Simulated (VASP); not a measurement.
# TiP (P6_3/mmc) in VASP: single point with r2SCAN

Aim: the single point of TiP with r2SCAN.

All numbers are computed with VASP 6.6.1; they aren't measurements. Logs are shortened: lines on timing, memory, paths and dates and some standing lists are left out, and cuts for length are marked.

## 1. The structure

Symmetry: P6_3/mmc, No. 194, hexagonal system. The conventional cell has a = 3.497 Å, b = 3.497 Å, c = 11.685 Å, α = 90.00°, β = 90.00°, γ = 120.00°. Ti (site symmetry 3m) is surrounded by 6 P at 2.43 to 2.55 Å. P (site symmetry -6m2) has 6 Ti at 2.55 Å as nearest neighbours. P (site symmetry -3m) is surrounded by 6 Ti at 2.43 Å.

The cell comes from a database or a generator and needn't be the stable form of this composition.

## 2. Single point, r2SCAN

POSCAR

```
TiP
1.0
    3.4967128349      0.0000000000      0.0000000000
   -1.7483564175      3.0282421448      0.0000000000
    0.0000000000      0.0000000000     11.6845425594
Ti P
4 4
Direct
    0.3333333333      0.6666666667      0.3835041617
    0.6666666667      0.3333333333      0.8835041617
    0.6666666667      0.3333333333      0.6164958383
    0.3333333333      0.6666666667      0.1164958383
    0.6666666667      0.3333333333      0.2500000000
    0.3333333333      0.6666666667      0.7500000000
    0.0000000000      0.0000000000      0.5000000000
    0.0000000000      0.0000000000      0.0000000000
```

INCAR.step1

```
PREC = Accurate
ENCUT = 520
ISMEAR = 0
SIGMA = 0.1
LREAL = False
LASPH = True
NELM = 100
NBANDS = 44
GGA = PE
ALGO = Normal
EDIFF = 1E-4
LWAVE = True
LCHARG = False
```

INCAR.step2

```
PREC = Accurate
ENCUT = 520
EDIFF = 1E-7
ISMEAR = 0
SIGMA = 0.1
LREAL = False
LASPH = True
NELM = 100
ALGO = Normal
ISIF = 2
LWAVE = False
LCHARG = False
METAGGA = R2SCAN
LMIXTAU = True
NBANDS = 44
ISTART = 1
```

KPOINTS

```
regular mesh
0
Gamma
  12 12 4
```

Potentials or basis: VASP PAW PBE potentials, release 64 (Ti_sv, P).

On the command line:

```
cat potpaw_PBE.64/Ti_sv/POTCAR potpaw_PBE.64/P/POTCAR > POTCAR
cp INCAR.step1 INCAR
mpirun -np 1 vasp_std > vasp.out
cp INCAR.step2 INCAR
mpirun -np 1 vasp_std > vasp.out
```

OUTCAR:

```text
PREC = Accurate
   ENCUT = 520
   EDIFF = 1E-7
   ISMEAR = 0
   LREAL = False
   LASPH = True
   NELM = 100
   ISIF = 2
   METAGGA = R2SCAN
   ISTART = 1

 ion  position               nearest neighbor table
   1  0.333  0.667  0.384-   7 2.43   7 2.43   7 2.43   5 2.55   5 2.55   5 2.55
   2  0.667  0.333  0.884-   8 2.43   8 2.43   8 2.43   6 2.55   6 2.55   6 2.55
   3  0.667  0.333  0.616-   7 2.43   7 2.43   7 2.43   6 2.55   6 2.55   6 2.55
   4  0.333  0.667  0.116-   8 2.43   8 2.43   8 2.43   5 2.55   5 2.55   5 2.55
   5  0.667  0.333  0.250-   1 2.55   4 2.55   1 2.55   4 2.55   1 2.55   4 2.55
   6  0.333  0.667  0.750-   2 2.55   3 2.55   2 2.55   3 2.55   2 2.55   3 2.55
   7  0.000  0.000  0.500-   1 2.43   3 2.43   3 2.43   1 2.43   3 2.43   1 2.43
   8  0.000  0.000  0.000-   2 2.43   4 2.43   2 2.43   4 2.43   2 2.43   4 2.43

  LATTYP: Found a hexagonal cell.
 ALAT       =     3.4967128349
 C/A-ratio  =     3.3415791090

  Lattice vectors:

 A1 = (   3.4967128349,   0.0000000000,   0.0000000000)
 A2 = (  -1.7483564175,   3.0282421448,   0.0000000000)
 A3 = (   0.0000000000,   0.0000000000,  11.6845425594)

Analysis of symmetry for initial positions (statically):
=====================================================================
 Subroutine PRICEL returns:
 Original cell was already a primitive cell.

 Routine SETGRP: Setting up the symmetry group for a
 hexagonal supercell.

 Subroutine GETGRP returns: Found 24 space group operations
 (whereof 12 operations were pure point group operations)
 out of a pool of 24 trial point group operations.

The static configuration has the point symmetry D_3d.
 The point group associated with its full space group is D_6h.

Analysis of symmetry for dynamics (positions and initial velocities):
=====================================================================
 Subroutine PRICEL returns:
 Original cell was already a primitive cell.

 Routine SETGRP: Setting up the symmetry group for a
 hexagonal supercell.

 Subroutine GETGRP returns: Found 24 space group operations
 (whereof 12 operations were pure point group operations)
 out of a pool of 24 trial point group operations.

The dynamic configuration has the point symmetry D_3d.
 The point group associated with its full space group is D_6h.

 Subroutine INISYM returns: Found 24 space group operations
 (whereof 12 operations are pure point group operations),
 and found     1 'primitive' translations

----------------------------------------------------------------------------------------

                                     Primitive cell

  volume of cell :     123.7264

  direct lattice vectors                    reciprocal lattice vectors
     3.496712835  0.000000000  0.000000000     0.285982878  0.165112292  0.000000000
    -1.748356417  3.028242145  0.000000000     0.000000000  0.330224583  0.000000000
     0.000000000  0.000000000 11.684542559     0.000000000  0.000000000  0.085583154

  length of vectors
     3.496712835  3.496712835 11.684542559     0.330224583  0.330224583  0.085583154

  position of ions in fractional coordinates (direct lattice)
     0.333333333  0.666666667  0.383504162
     0.666666667  0.333333333  0.883504162
     0.666666667  0.333333333  0.616495838
     0.333333333  0.666666667  0.116495838
     0.666666667  0.333333333  0.250000000
     0.333333333  0.666666667  0.750000000
     0.000000000  0.000000000  0.500000000
     0.000000000  0.000000000  0.000000000

  ion indices of the primitive-cell ions
   primitive index   ion index
                 1           1
                 2           2
                 3           3
                 4           4
                 5           5
                 6           6
                 7           7
                 8           8

----------------------------------------------------------------------------------------

 KPOINTS: regular mesh

Automatic generation of k-mesh.
 Grid dimensions read from file:
 generate k-points for:   12   12    4

 Generating k-lattice:

  Cartesian coordinates                     Fractional coordinates (reciprocal lattice)
     0.023831906  0.013759358  0.000000000     0.083333333  0.000000000  0.000000000
     0.000000000  0.027518715  0.000000000     0.000000000  0.083333333  0.000000000
     0.000000000  0.000000000  0.021395788     0.000000000  0.000000000  0.250000000

  Length of vectors
     0.027518715  0.027518715  0.021395788

  Shift w.r.t. Gamma in fractional coordinates (k-lattice)
     0.000000000  0.000000000  0.000000000

 Subroutine IBZKPT returns following result:
 ===========================================

 Found     57 irreducible k-points:

 Following reciprocal coordinates:
            Coordinates               Weight
  0.000000  0.000000  0.000000      1.000000
  0.083333 -0.000000  0.000000      6.000000
  0.166667  0.000000  0.000000      6.000000
  0.250000  0.000000  0.000000      6.000000
  0.333333  0.000000  0.000000      6.000000
  0.416667  0.000000  0.000000      6.000000
[... 16 lines left out ...]
  0.250000  0.000000  0.250000     12.000000
  0.333333  0.000000  0.250000     12.000000
 [... further k-points ...]
   k-points           NKPTS =     57   k-points in BZ     NKDIM =     57   number of bands    NBANDS=     44
   number of dos      NEDOS =    301   number of ions     NIONS =      8
   total plane-waves  NPLWV =  70560
   dimension x,y,z NGX =    28 NGY =   28 NGZ =   90
   dimension x,y,z NGXF=    56 NGYF=   56 NGZF=  180
   ions per type =               4   4
   NGX,Y,Z   is equivalent  to a cutoff of  13.31, 13.31, 12.81 a.u.
   NGXF,Y,Z  is equivalent  to a cutoff of  26.62, 26.62, 25.61 a.u.
 SYSTEM =  unknown system
   PREC   = accura    normal or accurate (medium, high low for compatibility)
   ISTART =      1    job   : 0-new  1-cont  2-samecut
   ICHARG =      0    charge: 1-file 2-atom 10-const
   ISPIN  =      1    spin polarized calculation?
   LNONCOLLINEAR =      F non collinear calculations
   LSORBIT =      F    spin-orbit coupling
   LASPH  =      T    aspherical Exc in radial PAW
   ENCUT  =  520.0 eV  38.22 Ry    6.18 a.u.   6.50  6.50 21.73*2*pi/ulx,y,z
   NELM   =    100;   NELMIN=  2; NELMDL=  0     # of ELM steps
   EDIFF  = 0.1E-06   stopping-criterion for ELM
   LREAL  =      F    real-space projection
   EDIFFG = 0.1E-05   stopping-criterion for IOM
   NSW    =      0    number of steps for IOM
   IBRION =     -1    ionic relax: 0-MD 1-quasi-New 2-CG
   NFREE  =      0    steps in history (QN), initial steepest desc. (CG)
   ISIF   =      2    stress and relaxation
   ISYM   =      2    0-nonsym 1-usesym 2-fastsym
   POTIM  = 0.5000    time-step for ionic-motion
   TEBEG  =    0.0;   TEEND  =   0.0 temperature during run
   PSTRESS=    0.0 pullay stress
   NELECT =      68.0000    total number of electrons
   NUPDOWN=      -1.0000    fix difference up-down
   EMIN   =  10.00;   EMAX   =-10.00  energy-range for DOS
   EFERMI =   0.00;   METHOD = LEGACY
   ISMEAR =     0;   SIGMA  =   0.10  broadening in eV -4-tet -1-fermi 0-gaus
   EFERMI_NEDOS =   21; number of points for ismear=-14 and -15
   IALGO  =     38    algorithm
   IMIX   =      4    mixing-type and parameters
     AMIX     =   0.40;   BMIX     =  1.00
     AMIX_MAG =   1.60;   BMIX_MAG =  1.00
  volume/ion in A,a.u.               =      15.47       104.37
  Fermi-wavevector in a.u.,A,eV,Ry     =   1.340984  2.534093 24.466527  1.798239
  Thomas-Fermi vector in A             =   2.469254
   LORBIT       =      0    0 simple, 1 ext, 2 COOP (PROOUT), +10 PAW based schemes
   METAGGA = R2SCAN    functional components
   LHFCALC =     F    Hartree Fock is set to
   AEXX    =    0.0000 exact exchange contribution
   IVDW    =     0    specifies the selected vdW correction
   LEPSILON=     F    determine dielectric tensor
   LRPA    =     F    only Hartree local field effects (RPA)
 non-spin polarized calculation
 Gauss-broadening in eV      SIGMA  =   0.10
  energy-cutoff  :      520.00
  volume of cell :      123.73
 maximum number of plane-waves:      3379
 NGX is ok and might be reduce to    28
   NGX = 13   NGY = 13   NGZ = 43

 number of electron      67.9999998 magnetization

 Free energy of the ion-electron system (eV)
  ---------------------------------------------------
  ext. energy  EPLUGINS =         0.00000000
  ---------------------------------------------------
  free energy    TOTEN  =       -98.24858169 eV

  energy without entropy =      -98.23367025  energy(sigma->0) =      -98.24112597

 E-fermi :   9.2934     XC(G=0): -12.1854

 val. band max:        9.2880029176   @ k =   0.1667   0.1667   0.0000
 cond. band min:       9.3154618524   @ k =   0.0000   0.0000   0.2500
 fundamental gap:      0.0274589348
 Fermi energy:         9.2933808638

 k-point     1 :       0.0000    0.0000    0.0000
  band No.  band energies     occupation
      1     -50.4118      2.00000
      2     -50.4021      2.00000
      3     -50.4006      2.00000
      4     -50.3909      2.00000
      5     -25.7238      2.00000
      6     -25.6268      2.00000
[... 36 lines left out ...]
     43      10.6262      0.00000
     44      10.8314      0.00000

 k-point     2 :       0.0833   -0.0000    0.0000
  band No.  band energies     occupation
      1     -50.4110      2.00000
      2     -50.4013      2.00000
      3     -50.4002      2.00000
      4     -50.3905      2.00000
      5     -25.7213      2.00000
      6     -25.6384      2.00000
[... 36 lines left out ...]
     43      10.8458      0.00000
     44      10.8611      0.00000

 k-point     3 :       0.1667    0.0000    0.0000
  band No.  band energies     occupation
      1     -50.4087      2.00000
      2     -50.3991      2.00000
      3     -50.3989      2.00000
      4     -50.3893      2.00000
      5     -25.7148      2.00000
      6     -25.6604      2.00000
[... 976 lines left out ...]
     43      11.5994      0.00000
     44      11.6614      0.00000

 k-point    24 :       0.3333    0.0000    0.2500
  band No.  band energies     occupation
      1     -50.4016      2.00000
      2     -50.3977      2.00000
      3     -50.3910      2.00000
      4     -50.3870      2.00000
      5     -25.7213      2.00000
      6     -25.7073      2.00000
[... 36 lines left out ...]
     43      11.4639      0.00000
     44      11.6119      0.00000

 [... further k-points ...]
[... 5 lines left out ...]
  --------------------------------------------------------------------------------------
  -------------------------------------------------------------------------------------
  Total        0.1358867      0.1358867      0.1829868     -0.0000000      0.0000000     -0.0000000
  in kB        1.7596462      1.7596462      2.3695615     -0.0000000      0.0000000     -0.0000000
  external PRESSURE =       1.9629513 kB  Pullay stress =       0.0000000 kB

 VOLUME and BASIS-vectors are now :
 -----------------------------------------------------------------------------
  energy-cutoff  :      520.00
  volume of cell :      123.73
      direct lattice vectors                 reciprocal lattice vectors
     3.496712835  0.000000000  0.000000000     0.285982878  0.165112292  0.000000000
    -1.748356417  3.028242145  0.000000000     0.000000000  0.330224583  0.000000000
     0.000000000  0.000000000 11.684542559     0.000000000  0.000000000  0.085583154

 POSITION                                       TOTAL-FORCE (eV/Angst)
 -----------------------------------------------------------------------------------
     -0.00000      2.01883      4.48107         0.000000      0.000000     -0.011004
      1.74836      1.00941     10.32334        -0.000000     -0.000000     -0.011004
      1.74836      1.00941      7.20347        -0.000000     -0.000000      0.011004
     -0.00000      2.01883      1.36120         0.000000      0.000000      0.011004
      1.74836      1.00941      2.92114         0.000000      0.000000      0.000000
     -0.00000      2.01883      8.76341         0.000000      0.000000      0.000000
      0.00000      0.00000      5.84227        -0.000000      0.000000      0.000000
      0.00000      0.00000      0.00000        -0.000000      0.000000      0.000000
 -----------------------------------------------------------------------------------
    total drift:                               -0.000000      0.000000     -0.000000

  FREE ENERGIE OF THE ION-ELECTRON SYSTEM (eV)
  ---------------------------------------------------
  free  energy   TOTEN  =       -98.2485816917 eV

  energy  without entropy=      -98.2336702466  energy(sigma->0) =      -98.24112597
```

It took 13 min on 1 thread of Intel Xeon 6975P-C (Granite Rapids), shared host; peak memory 0.42 GiB.

What came out:

* Free energy: -98.2486 eV
* Pressure: 0.2 GPa
* Largest force: 0.011 eV/Å
* Band gap on the k mesh: none (metal or under the smearing width)

Forces on the atoms (eV/Å):
```
Ti   0.000  0.000 -0.011
Ti   0.000  0.000 -0.011
Ti   0.000  0.000  0.011
Ti   0.000  0.000  0.011
P    0.000  0.000  0.000
P    0.000  0.000  0.000
P    0.000  0.000  0.000
P    0.000  0.000  0.000
```

Levels at points of the mesh, in eV from the Fermi level:
| k point | band 32 | band 33 | band 34 | band 35 | band 36 | band 37 |
| --- | --- | --- | --- | --- | --- | --- |
| (0.00, 0.00, 0.00) | -0.35 | -0.27 | -0.27 | 0.17 | 0.30 | 0.30 |
| (0.50, 0.00, 0.00) | -2.01 | -1.63 | -0.98 | 0.49 | 0.78 | 1.53 |
| (0.00, 0.00, 0.50) | -1.27 | -0.18 | -0.18 | -0.18 | -0.18 | 0.63 |
| (0.50, 0.00, 0.50) | -2.02 | -1.52 | -1.52 | 1.08 | 1.08 | 1.31 |

Caveat: the PAW data sets were made with another functional, which shifts forces and pressure a little.
